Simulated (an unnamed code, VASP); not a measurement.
# Cu4HCI4 in two plane-wave programs, part 2 of 2

One calculation is typed for both programs; each brings its own data sets and cutoff. How far apart do they land?

VASP 6.6.1 and the unnamed code.

So far: Starting point; VASP: single point, PBE with D3(BJ).

The database entry behind the starting cell differs from later determinations by our own check (about 0.15 % long (mineral sample)), so it need not match the best structure at ambient conditions.

### Step 3. The unnamed code: single point, PBE with D3(BJ)

Level of this step: the unnamed code beside VASP: Kohn-Sham DFT, plane waves, PBE with D3(BJ) (unnamed code).

The unnamed code runs on its default PAW (the set named soft_2) files.

The same cell, functional, mesh and smearing now go to the unnamed code, which takes its cutoff from its data sets.

Contents of input.yaml:

```yaml
crystal:
  lattice:
    - [8.5743768287, 0.0, 0.0]
    - [-4.2871884143, 7.4256281552, 0.0]
    - [0.0, 0.0, 25.6976933526]
  atoms:
    - { symbol: Cu, position: [0.5, 0.0, 0.30742059] }
    - { symbol: Cu, position: [0.5, 0.5, 0.30742059] }
    - { symbol: Cu, position: [0.0, 0.0, 0.30742059] }
    - { symbol: Cu, position: [0.0, 0.5, 0.30742059] }
    - { symbol: Cu, position: [0.6726371913, 0.8363349307, 0.4471912135] }
    - { symbol: Cu, position: [0.6666314946, 0.3333707684, 0.4475629459] }
    - { symbol: Cu, position: [0.1636782537, 0.8363162804, 0.4471867156] }
    - { symbol: Cu, position: [0.1636355459, 0.3273336433, 0.4471843569] }
    - { symbol: I, position: [0.16666667, 0.83333333, 0.34147495] }
    - { symbol: I, position: [0.16666667, 0.33333333, 0.34147495] }
    - { symbol: I, position: [0.66666667, 0.83333333, 0.34147495] }
    - { symbol: I, position: [0.66666667, 0.33333333, 0.34147495] }
    - { symbol: I, position: [0.333312587, 0.6666333691, 0.4675248569] }
    - { symbol: I, position: [0.3334038495, 0.1666919485, 0.4760462121] }
    - { symbol: I, position: [0.8333250807, 0.6665953033, 0.4760396827] }
    - { symbol: I, position: [0.8333649826, 0.1667080142, 0.4760877513] }
    - { symbol: C, position: [0.3333315795, 0.6666715902, 0.6644898868] }
    - { symbol: C, position: [0.3333325064, 0.6666905917, 0.6174924999] }
    - { symbol: H, position: [0.3333390691, 0.6666595843, 0.7061765723] }
    - { symbol: H, position: [0.3333320421, 0.6666724032, 0.5757135443] }
hamiltonian:
  xc: pbe
  pseudopotentials: { kind: paw }
  dispersion: d3bj
kpoints:
  mp_grid: { grid: [2, 2, 1] }
scf:
  occupations: { method: gaussian, width: 0.05 }
  n_extra_bands: 9
efield:
  axis: 3
  dipole_correction: true
  ramp_width: 0.04
output:
  forces: true
  eigenvalues: true
```

Started as:

```bash
dft run input.yaml --threads 4 --pin off --max-ram 18432MiB --backend cpu --events-out ev --progress --plain --runs-dir out
```

Numbers of over 12 decimals in the logs are rounded to 6 here.

The log of the run:

```text
scf.n_extra_bands = 9 over 149 filled bands (N_el = 298.0): the run solves 158 bands
Engine: dft, aarch64-unknown-linux-gnu
Pseudopotentials: kind: paw
Pseudopotential: Cu, paw, valence charge 19, recommended cutoff 420 eV (normal), Cu.paw
Pseudopotential: I, paw, valence charge 17, recommended cutoff 420 eV (normal), I.paw
Pseudopotential: C, paw, valence charge 4, recommended cutoff 420 eV (normal), C.paw
Pseudopotential: H, paw, valence charge 1, recommended cutoff 420 eV (normal), H.paw
Functional definition: PBE
  parameter kappa = 0.804
  parameter beta = 0.066725
  exchange = pbe_x(kappa = kappa, mu = beta*pi^2/3)
  correlation = pbe_c(beta = beta)
Crystal: 20 atoms, lattice volume = 1636.176 Å³
Basis set: ecut = 420 eV, 31999 PW (Γ), exchange–correlation on 120×120×360 points (8 copies of the dense FFT grid, shifted against one another)
Bands: 158, of which v1, the nominal top of the filled ones, is band 149 counted from 1 (148 counted from 0)
Symmetry: 1 space group operations
Space group: P1 (ITA 1), of the structure as read, at distance tolerance 1.2e-4 Å
k-points: 4
Non-local potential: Cu, projectors of the file, l = 0: 3, l = 1: 2, l = 2: 3, l = 3: 1
Non-local potential: I, projectors of the file, l = 0: 2, l = 1: 2, l = 2: 2, l = 3: 2
Non-local potential: C, projectors of the file, l = 0: 2, l = 1: 2, l = 2: 1
Non-local potential: H, projectors of the file, l = 0: 2, l = 1: 1
PAW form: soft (Blöchl's): semilocal exchange-correlation on the pseudo side does not see the compensation charge
PAW one-centre angular grid: Cu, 590 points (default); XC on 64 Gauss nodes
PAW one-centre angular grid: I, 590 points (default); XC on 64 Gauss nodes
PAW one-centre angular grid: C, 110 points (default); XC on 64 Gauss nodes
PAW one-centre angular grid: H, 110 points (default); XC on 64 Gauss nodes
Initial density: superposition of atomic densities (neutral atoms: chi_scale 0, normalization atom), corrected by the library's trained network
Initial wavefunctions: pseudopotential atomic-orbital guess
Functional: x = pbe(κ = 0.804, μ = 0.219515), c = pbe(β = 0.066725)
SCF iter   1: F=—  HF=-113639.834979 eV  |F-HF|=—  |Δ(HF+E_count)|=         —  Δρ=1.31e-3  dr2=1.03e-1  ethr=1.77e-3  p=-0.420 e·Å  D=-4.64e-2 V/Å  ΔV_dip=1.19 eV  dr2_dipole=7.44e-3  V_vac-E_F(+/−)=4.28/3.08 eV  ⟨swp⟩=9.0  Hψ=3029  notcnv=0  defer=2
efield: sawtooth ramp at fractional position 0.9868 (placed from the atoms, in the widest stretch of the axis that holds none; the zero of the levels goes with the place), width 0.0400; the density the first Hamiltonian is built on has a dipole p = -0.420 e·Å; the dipole correction subtracts the counter field D = -4.64e-2 V/Å, which shifts the + side's vacuum level by +1.19 eV against the − side's; the planar-averaged density in the ramp window peaks in size at 9.8e-6 e/Å³
preconditioner: auto → Resta (q_TF=auto, 2.054 Å⁻¹)  ε∞=4.1  [insulator: Δε(μ)=0.798 eV  Ē_g=6.442 eV  σ=0.050 eV  W_gap=1.00  n_scr=226 (ndim 8)  ℏωp=11.4 eV  f_vac=0.681  D(μ)=0.00/eV (n_scr^D=0)  ε∞_Penn≈4.1  vacuum switching on, ρ_ref=3.0e-3 e/Å³]
SCF iter   2: F=—  HF=-113639.825421 eV  |F-HF|=—  |Δ(HF+E_count)|=   9.56e-3  Δρ=9.12e-4  dr2=2.94e-2  ethr=3.47e-5  p=-0.513 e·Å  D=-5.68e-2 V/Å  ΔV_dip=1.46 eV  dr2_dipole=2.03e-4  V_vac-E_F(+/−)=4.48/3.02 eV  ⟨swp⟩=2.5  Hψ=1095  notcnv=0  defer=18
SCF iter   3: F=—  HF=-113639.826277 eV  |F-HF|=—  |Δ(HF+E_count)|=   8.56e-4  Δρ=1.75e-3  dr2=3.58e-2  ethr=9.87e-6  p=-0.554 e·Å  D=-6.13e-2 V/Å  ΔV_dip=1.57 eV  dr2_dipole=1.66e-3  V_vac-E_F(+/−)=4.62/3.05 eV  ⟨swp⟩=2.0  Hψ=1208  notcnv=0  defer=18
SCF iter   4: F=—  HF=-113639.818840 eV  |F-HF|=—  |Δ(HF+E_count)|=   7.44e-3  Δρ=4.46e-4  dr2=3.49e-3  ethr=9.87e-6  p=-0.581 e·Å  D=-6.42e-2 V/Å  ΔV_dip=1.65 eV  dr2_dipole=2.41e-5  V_vac-E_F(+/−)=4.64/2.99 eV  ⟨swp⟩=2.2  Hψ=1368  notcnv=0  defer=20
SCF iter   5: F=—  HF=-113639.820282 eV  |F-HF|=—  |Δ(HF+E_count)|=   1.44e-3  Δρ=1.45e-4  dr2=5.69e-4  ethr=1.17e-6  p=-0.600 e·Å  D=-6.64e-2 V/Å  ΔV_dip=1.71 eV  dr2_dipole=3.37e-6  V_vac-E_F(+/−)=4.70/2.99 eV  ⟨swp⟩=2.0  Hψ=904  notcnv=0  defer=20
SCF iter   6: F=—  HF=-113639.820961 eV  |F-HF|=—  |Δ(HF+E_count)|=   6.79e-4  Δρ=1.25e-4  dr2=1.99e-4  ethr=1.91e-7  p=-0.602 e·Å  D=-6.66e-2 V/Å  ΔV_dip=1.71 eV  dr2_dipole=6.24e-9  V_vac-E_F(+/−)=4.70/2.99 eV  ⟨swp⟩=2.0  Hψ=896  notcnv=0  defer=20
SCF iter   7: F=—  HF=-113639.821022 eV  |F-HF|=—  |Δ(HF+E_count)|=   6.13e-5  Δρ=5.41e-5  dr2=3.78e-5  ethr=6.68e-8  p=-0.602 e·Å  D=-6.66e-2 V/Å  ΔV_dip=1.71 eV  dr2_dipole=3.93e-7  V_vac-E_F(+/−)=4.71/2.99 eV  ⟨swp⟩=2.0  Hψ=1201  notcnv=0  defer=20
SCF iter   8: F=—  HF=-113639.820571 eV  |F-HF|=—  |Δ(HF+E_count)|=   4.51e-4  Δρ=2.02e-5  dr2=6.44e-6  ethr=1.27e-8  p=-0.603 e·Å  D=-6.66e-2 V/Å  ΔV_dip=1.71 eV  dr2_dipole=3.22e-8  V_vac-E_F(+/−)=4.71/2.99 eV  ⟨swp⟩=2.0  Hψ=1174  notcnv=0  defer=20
SCF iter   9: F=—  HF=-113639.820576 eV  |F-HF|=—  |Δ(HF+E_count)|=   5.58e-6  Δρ=8.60e-6  dr2=1.26e-6  ethr=2.16e-9  p=-0.602 e·Å  D=-6.66e-2 V/Å  ΔV_dip=1.71 eV  dr2_dipole=2.91e-8  V_vac-E_F(+/−)=4.71/3.00 eV  ⟨swp⟩=2.0  Hψ=896  notcnv=0  defer=20
SCF iter  10: F=—  HF=-113639.820577 eV  |F-HF|=—  |Δ(HF+E_count)|=   1.03e-6  Δρ=2.89e-6  dr2=1.66e-7  ethr=4.22e-10  p=-0.602 e·Å  D=-6.66e-2 V/Å  ΔV_dip=1.71 eV  dr2_dipole=2.83e-9  V_vac-E_F(+/−)=4.71/3.00 eV  ⟨swp⟩=2.0  Hψ=900  notcnv=0  defer=20
SCF iter  11: F=—  HF=-113639.820577 eV  |F-HF|=—  |Δ(HF+E_count)|=   2.51e-7  Δρ=5.83e-6  dr2=3.66e-7  ethr=3.36e-11  p=-0.603 e·Å  D=-6.66e-2 V/Å  ΔV_dip=1.71 eV  dr2_dipole=9.22e-11  V_vac-E_F(+/−)=4.71/3.00 eV  ⟨swp⟩=14.2  Hψ=3238  notcnv=0  recentre
SCF iter  12: F=-113639.820577 eV  HF=-113639.820577 eV  |F-HF|=7.78e-8  |Δ(HF+E_count)|=   7.36e-8  Δρ=1.06e-6  dr2=2.16e-8  ethr=3.36e-11  p=-0.603 e·Å  D=-6.66e-2 V/Å  ΔV_dip=1.71 eV  dr2_dipole=3.34e-10  V_vac-E_F(+/−)=4.71/3.00 eV  ⟨swp⟩=3.5  Hψ=2638  notcnv=0
SCF 1 converged in 12 iterations: F = -113639.820577 eV  dr2 = 2.16e-8
  greatest PAW one-centre occupation: 1.000 electrons in one spin orbital (limit 2), on the Cu atom at site 1 (counted from 0), in its partial waves of l = 0
SCF converged after 12 iterations
Free energy (F): -113639.820577 eV
Harris-Foulkes:  -113639.820577 eV  (|F-HF|=7.78e-8)
Internal energy: -113639.820577 eV  (E = F + TS)
E sigma→0 (E₀):  -113639.820577 eV
Fermi energy:    -0.526223 eV
Dipole field:    D = -0.066646 V/Å  (p = -0.602618 e·Å, saw-weighted, corrected)
Work function:   Φ+ = 4.7079 eV   Φ− = 2.9953 eV
Levels:          The Fermi level and band energies are counted from a zero that moves with the ramp; work functions are not
--- Per-component energies (eV) ---
  E_band       = -9666.167451
  E_kinetic    = 4114.077456
  E_local      = -344638.954018  (includes V_loc(G=0)·N_el)
  E_nonlocal   = 2571.576013
  E_hartree    = 168780.913545
  E_xc         = -1828.479100
  E_vxc        = -2059.618872  (∫ρ·V_xc dr)
  E_paw        = -52140.833960  (= ΣΔE_a)
  E_vpaw       = -7160.663072  (= ΣTr[D̂ρ^β])
  E_aug_tail   = -0.000410  (compensation charges beyond the density's cutoff)
  E_efield     = 0.020081  (sawtooth field / dipole correction)
  E_vefield    = -54.441940  (∫n·V_field dr)
  E_ewald      = 109505.799957
  E_disp       = -3.940142  (pairwise vdW)
  E_smearing   = -0.000000  (= −TS)
  E_closure    = 0.000000  (closes the sum)
  Σ components = -113639.820577   (vs F -113639.820577, Δ=0.00e0)
--- Forces (eV/Å), atoms counted from 1 ---
  atom   1  Cu    -0.00004013    -0.00269988     0.80737483
  atom   2  Cu    -0.00235699     0.00135665     0.80746939
  atom   3  Cu     0.00000301    -0.00000528     0.79403572
  atom   4  Cu     0.00229670     0.00138133     0.80739225
  atom   5  Cu     0.00729266     0.00439399     0.00600035
  atom   6  Cu     0.00337018    -0.00215740     0.01368503
  atom   7  Cu    -0.00624288     0.00423828     0.00532934
  atom   8  Cu     0.00148892    -0.00806348     0.00541699
  atom   9  I     -0.04807089     0.02782717    -0.84388884
  atom  10  I     -0.00005860    -0.05576626    -0.84367499
  atom  11  I      0.04816452     0.02801849    -0.84321337
  atom  12  I      0.00031456    -0.00021520    -0.74934265
  atom  13  I      0.00077645     0.00118752     0.00987225
  atom  14  I      0.03100182     0.01814411    -0.02418502
  atom  15  I     -0.00153151    -0.03554995    -0.02371430
  atom  16  I     -0.03639908     0.01789084    -0.02604661
  atom  17  C      0.00007110     0.00013517    -0.04393808
  atom  18  C      0.00027821    -0.00053328     0.11937315
  atom  19  H     -0.00013858     0.00008324    -0.03688030
  atom  20  H     -0.00021986     0.00033347     0.05902627
  max |Σ_I F_I| component: 9.14e-5 eV/Å
--- Band table (eV) ---
  k-point 0: bands = [... 145 lower, -1.8385, -1.8385, -0.9040, -0.9036, -0.1509, 0.4790, 0.4792, 0.5149, ... 5 higher]
  k-point 1: bands = [... 145 lower, -1.8549, -1.8363, -1.4679, -1.4483, 0.3679, 0.3939, 0.6950, 0.7146, ... 5 higher]
  k-point 2: bands = [... 145 lower, -1.8550, -1.8364, -1.4682, -1.4481, 0.3679, 0.3938, 0.6950, 0.7146, ... 5 higher]
  k-point 3: bands = [... 145 lower, -1.8551, -1.8361, -1.4679, -1.4480, 0.3680, 0.3938, 0.6951, 0.7145, ... 5 higher]
```

Elapsed: 46 s, on 4 threads of Arm Neoverse V1, shared host; peak memory 4.8 GiB.

### Step 4. Comparison

Known differences besides the PAW data sets themselves: the data sets hold 298 valence electrons in the unnamed code (default PAW (the set named soft_2) files) and 154 in VASP; the cutoff is 420 eV in the unnamed code and 400 eV in VASP (PREC = Normal, projectors in real space); VASP leaves aspherical gradient terms in its spheres out (LASPH is not set), the unnamed code keeps them. Total energies have different zeros and are not compared.

Compared:

| quantity | unnamed code | VASP | difference |
| --- | --- | --- | --- |
| gap on the k mesh (eV) | 0.753 | 0.747 | +0.006 |

Forces on 10 of the 20 atoms, picked by the larger force of the two programs (eV/Å; atoms numbered as in POSCAR):

| atom | unnamed code x, y, z | VASP x, y, z |
| --- | --- | --- |
| Cu1 | 0.000, -0.003, 0.807 | 0.000, -0.003, 0.803 |
| Cu2 | -0.002, 0.001, 0.807 | -0.002, 0.001, 0.803 |
| Cu3 | 0.000, 0.000, 0.794 | 0.000, 0.000, 0.789 |
| Cu4 | 0.002, 0.001, 0.807 | 0.002, 0.001, 0.803 |
| I9 | -0.048, 0.028, -0.844 | -0.048, 0.028, -0.858 |
| I10 | 0.000, -0.056, -0.844 | 0.000, -0.056, -0.858 |
| I11 | 0.048, 0.028, -0.843 | 0.048, 0.028, -0.858 |
| I12 | 0.000, 0.000, -0.749 | 0.000, 0.000, -0.764 |
| C17 | 0.000, 0.000, -0.044 | 0.000, 0.000, 0.062 |
| C18 | 0.000, -0.001, 0.119 | 0.000, -0.001, 0.005 |

The forces differ by 21 meV/Å r.m.s., which is 7.1 % of the r.m.s. force of 0.30 eV/Å (both taken over all components).

### Step 5. Looking for the cause

The difference is large enough to ask for its cause, so further runs change the set-up of one program at a time, as the table lists.

| run | r.m.s. force difference (% of the r.m.s. force) |
| --- | --- |
| as above | 7.1 |
| unnamed code's larger PAW set (cutoff 1050 eV) | 7.1 |
| norm-conserving potentials (cutoff 1252 eV) | 7.0 |

Wall times of the further runs, in the table's order: the unnamed code 3.4 min and the unnamed code 3.1 min, on 4 threads of Arm Neoverse V1, shared host.

### Step 6. What came out

```json
{
 "r.m.s. force difference (single point, PBE with D3(BJ))": "7.1 % of the r.m.s. force"
}
```

The r.m.s. force difference is 7.1 % of the r.m.s. force (single point, PBE with D3(BJ)), beyond the 3 % picked in this series as the mark of a large difference. For single point, PBE with D3(BJ): no further run halves the r.m.s. force difference; only the unnamed code's side was varied, and the unnamed code's runs with other potentials lie closer to each other than to VASP, which for this quantity points to VASP's side; this was not tested here. How closely two codes agree says nothing of how well the functional describes the real material.

[Lines on the potential files, build, host, timing and source positions are cut from VASP's logs without a mark.]

[Logs are printed without paths, hosts, clocks, repeated set-up lines and the standing remarks that a program may print on its own settings, such as how far it seeks lower states.]

[Hosts, paths, dates, database ids (printed as entryN), source tags and the programs' standing remarks are cut or masked in the printed files.]
